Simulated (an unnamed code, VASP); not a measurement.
# SiC (Moissanite 3C) in two plane-wave programs

Wanted: the spread between two codes on one cell, functional and k mesh. The cell is taken from a series of runs on this material, whose earlier steps may have relaxed, scaled, displaced or heated it; both programs get it as it stands.

Calculated with the unnamed code; plane waves, with VASP 6.6.1 beside it; LDA and PBEsol.

## (1) The structure

It takes space group F-43m (No. 216, cubic). The conventional cell has a = 4.329 Å, b = 4.329 Å, c = 4.329 Å, α = 90.00°, β = 90.00°, γ = 90.00°. Si has 4 C at 1.87 Å nearest. Nearest to C lie 4 Si at 1.87 Å. Farther neighbours are not listed.

## (2) the unnamed code: dielectric response, LDA

The unnamed code runs on its default PAW (the set named soft_2) files.

The response to a field tests empty states and converges slowly with the mesh.

input.yaml

```yaml
crystal:
  lattice:
    - [0.0, 2.1644841361, 2.1644841361]
    - [2.1644841361, 0.0, 2.1644841361]
    - [2.1644841361, 2.1644841361, 0.0]
  atoms:
    - { symbol: Si, position: [0.0, 0.0, 0.0] }
    - { symbol: C, position: [0.25, 0.25, 0.25] }
kpoints:
  mp_grid: { grid: [10, 10, 10] }
hamiltonian:
  xc: lda
scf:
  occupations: { method: fixed }
output:
  eigenvalues: true
dielectric: {}
```

Launch:

```bash
$ dft run input.yaml --threads 4 --pin off --max-ram 8192MiB --backend cpu --events-out ev --progress --plain --runs-dir out
```

Numbers of over 12 decimals in the logs are rounded to 6 here.

What it wrote:

```text
Engine: dft, aarch64-unknown-linux-gnu
Pseudopotentials: kind: paw
Pseudopotential: Si, paw, valence charge 4, recommended cutoff 420 eV (normal), Si.paw
Pseudopotential: C, paw, valence charge 4, recommended cutoff 420 eV (normal), C.paw
Functional definition: SPW92
  exchange = slater_x
  correlation = pw_c
Crystal: 2 atoms, lattice volume = 20.281 Å³
Basis set: ecut = 420 eV, 411 PW (Γ), exchange–correlation on 48×48×48 points (8 copies of the dense FFT grid, shifted against one another)
Bands: 8, of which v1, the nominal top of the filled ones, is band 4 counted from 1 (3 counted from 0)
Symmetry: 24 space group operations
k-points: 171 of 1000 (irreducible under 4 space group operations, time reversal used)
Non-local potential: Si, projectors of the file, l = 0: 2, l = 1: 2, l = 2: 2
Non-local potential: C, projectors of the file, l = 0: 2, l = 1: 2, l = 2: 1
PAW form: soft (Blöchl's): semilocal exchange-correlation on the pseudo side does not see the compensation charge
PAW frozen core: Si, regenerated for the run's functional, and the local potential with it (the file was generated under x = pbe(κ = 0.804, μ = 0.219515), c = pbe(β = 0.066725))
PAW frozen core: C, regenerated for the run's functional, and the local potential with it (the file was generated under x = pbe(κ = 0.804, μ = 0.219515), c = pbe(β = 0.066725))
PAW one-centre angular grid: Si, 110 points (default); XC on 64 Gauss nodes
PAW one-centre angular grid: C, 110 points (default); XC on 64 Gauss nodes
Initial density: superposition of atomic densities (neutral atoms: chi_scale 0, normalization atom), corrected by the library's trained network
Initial wavefunctions: pseudopotential atomic-orbital guess
Functional: x = slater, c = lda
SCF iter   1: F=—  HF=-852.204040 eV  |F-HF|=—  |Δ(HF+E_count)|=         —  Δρ=7.53e-3  dr2=1.15e-2  ethr=1.77e-3  ⟨swp⟩=4.7  Hψ=9693  notcnv=0  defer=302
preconditioner: auto → none  [insulator: Δε(μ)=1.229 eV  Ē_g=14.069 eV  n_scr=0 (ndim 8)  ℏωp=23.3 eV  f_vac=0.000  ε∞_Penn≈3.7]
SCF iter   2: F=—  HF=-852.200892 eV  |F-HF|=—  |Δ(HF+E_count)|=   3.15e-3  Δρ=3.45e-3  dr2=1.13e-3  ethr=1.44e-4  ⟨swp⟩=2.2  Hψ=3185  notcnv=0  defer=330
SCF iter   3: F=—  HF=-852.200591 eV  |F-HF|=—  |Δ(HF+E_count)|=   3.01e-4  Δρ=1.45e-3  dr2=1.68e-4  ethr=1.41e-5  ⟨swp⟩=2.5  Hψ=2249  notcnv=0  defer=323
SCF iter   4: F=—  HF=-852.200552 eV  |F-HF|=—  |Δ(HF+E_count)|=   3.97e-5  Δρ=3.07e-4  dr2=7.86e-6  ethr=2.10e-6  ⟨swp⟩=1.0  Hψ=1368  notcnv=0  defer=36
SCF iter   5: F=—  HF=-852.200551 eV  |F-HF|=—  |Δ(HF+E_count)|=   7.89e-7  Δρ=2.51e-5  dr2=5.71e-8  ethr=9.83e-8  ⟨swp⟩=1.3  Hψ=1556  notcnv=0
SCF iter   6: F=—  HF=-852.200550 eV  |F-HF|=—  |Δ(HF+E_count)|=   5.40e-7  Δρ=1.52e-6  dr2=1.59e-10  ethr=7.14e-10  ⟨swp⟩=2.2  Hψ=1861  notcnv=0
SCF iter   7: F=-852.200550 eV  HF=-852.200550 eV  |F-HF|=4.55e-13  |Δ(HF+E_count)|=  4.87e-11  Δρ=1.67e-7  dr2=2.17e-12  ethr=1.25e-12  ⟨swp⟩=2.3  Hψ=3085  notcnv=0
SCF 1 converged in 7 iterations: F = -852.200550 eV  dr2 = 2.17e-12
  greatest PAW one-centre occupation: 0.640 electrons in one spin orbital (limit 2), on the C atom at site 1 (counted from 0), in its partial waves of l = 0
NSCF: frozen V_eff on 2 k-points
DFPT response loops at Γ: preconditioner auto → none (the input reference at scf.mixing.eps_inf says where Resta's filter doesn't serve); β = 0.50; Broyden in place of MSR1
── the response to a field inside a basis, on 10×10×10 k-points: an SCF that follows is theirs, and a resumed run solves both again ──
Bands: 5, of which v1, the nominal top of the filled ones, is band 4 counted from 1 (3 counted from 0)
k-points: 110 of 1000 (irreducible under 6 space group operations, time reversal used)
Initial density: handed on by an earlier stage of this run
Initial wavefunctions: pseudopotential atomic-orbital guess (no wavefunctions were taken with the density)
Eigensolver: Dense (110 Hₖ)
SCF iter   1: F=—  HF=-852.203182 eV  |F-HF|=—  |Δ(HF+E_count)|=         —  Δρ=5.08e-4  dr2=7.59e-6  ethr=1.00e-1
preconditioner: auto → none  [insulator: Δε(μ)=1.530 eV  Ē_g=10.709 eV  n_scr=0 (ndim 8)  ℏωp=23.3 eV  f_vac=0.000  ε∞_Penn≈5.7]
SCF iter   2: F=—  HF=-852.203184 eV  |F-HF|=—  |Δ(HF+E_count)|=   1.67e-6  Δρ=2.47e-4  dr2=1.72e-6  ethr=9.49e-8
SCF iter   3: F=—  HF=-852.203185 eV  |F-HF|=—  |Δ(HF+E_count)|=   8.55e-7  Δρ=5.64e-5  dr2=3.64e-7  ethr=2.14e-8
SCF iter   4: F=-852.203185 eV  HF=-852.203185 eV  |F-HF|=5.91e-12  |Δ(HF+E_count)|=   8.36e-8  Δρ=4.27e-6  dr2=1.09e-9  ethr=4.55e-9
SCF 1 converged in 4 iterations: F = -852.203185 eV  dr2 = 1.09e-9
DFPT response loops at Γ: mixed as the last ones told, above
SCF converged after 7 iterations
Free energy (F): -852.200550 eV
Harris-Foulkes:  -852.200550 eV  (|F-HF|=4.55e-13)
Internal energy: -852.200550 eV  (E = F + TS)
E sigma→0 (E₀):  -852.200550 eV
Fermi energy:    9.497163 eV
--- Per-component energies (eV) ---
  E_band       = 28.654455
  E_kinetic    = 136.797722
  E_local      = -105.056443  (includes V_loc(G=0)·N_el)
  E_nonlocal   = 54.184330
  E_hartree    = 31.579013
  E_xc         = -105.073645
  E_vxc        = -109.834791  (∫ρ·V_xc dr)
  E_paw        = -578.085057  (= ΣΔE_a)
  E_vpaw       = -10.594402  (= ΣTr[D̂ρ^β])
  E_aug_tail   = 0.000016  (compensation charges beyond the density's cutoff)
  E_ewald      = -286.693650
  E_core_change = 0.147163  (= ΣΔE_core)
  E_smearing   = -0.000000  (= −TS)
  E_closure    = 0.000000  (closes the sum)
  Σ components = -852.200550   (vs F -852.200550, Δ=0.00e0)
--- Band table (eV; the first three rows and the last of 171) ---
  k-point 0: bands = ["-5.9791", "9.4972", "9.4972", "9.4972", "16.0003", "16.8350", "16.8350", "16.8350"]
  k-point 1: bands = ["-5.7800", "8.4967", "9.3627", "9.3627", "16.1820", "17.0800", "17.0800", "17.1614"]
  k-point 2: bands = ["-5.1906", "6.3676", "9.0532", "9.0532", "15.8286", "17.4354", "17.4354", "18.3757"]
  k-point 170: bands = ["-0.8066", "2.3505", "4.2331", "5.5667", "14.6057", "18.0367", "19.4168", "20.2513"]
--- Dielectric response (ions clamped): 3 representative field directions + reference, inside a basis on a mesh of 1000 k-points (Σ response iterations 12) ---
  ε∞ (high-frequency dielectric tensor):
        6.922280     0.000000    -0.000000
        0.000000     6.922280     0.000000
       -0.000000     0.000000     6.922280
  Born effective charges Z* (e; rows j = field, columns β = displacement):
    site 0:
         2.73053   -0.00000   -0.00000
         0.00000    2.73053    0.00000
        -0.00000    0.00000    2.73053
    site 1:
        -2.73053    0.00000    0.00000
        -0.00000   -2.73053   -0.00000
         0.00000   -0.00000   -2.73053
  Z* charge neutrality: 1.156e-3 e pre-enforcement
  solved inside a basis spanned on kpoints, on 10×10×10 k-points, its susceptibility summed on 14×14×14: ε∞ is read to err by 1.9e-2, Z* by 9.7e-3 e (field_mesh: kpoints solves on kpoints); Z* is corrected for what the basis lacks
```

The job ended after 10 s (4 threads of Arm Neoverse N1, shared host; peak memory 0.39 GiB).

(Continued in part 2 of 3.)

[Lines on the potential files, build, host, timing and source positions are cut from VASP's logs without a mark.]

[Logs are printed without paths, hosts, clocks, repeated set-up lines and the standing remarks that a program may print on its own settings, such as how far it seeks lower states.]

[Hosts, paths, dates, database ids (printed as entryN), source tags and the programs' standing remarks are cut or masked in the printed files.]

[VASP runs that did not converge can be left out without a line of their own.]
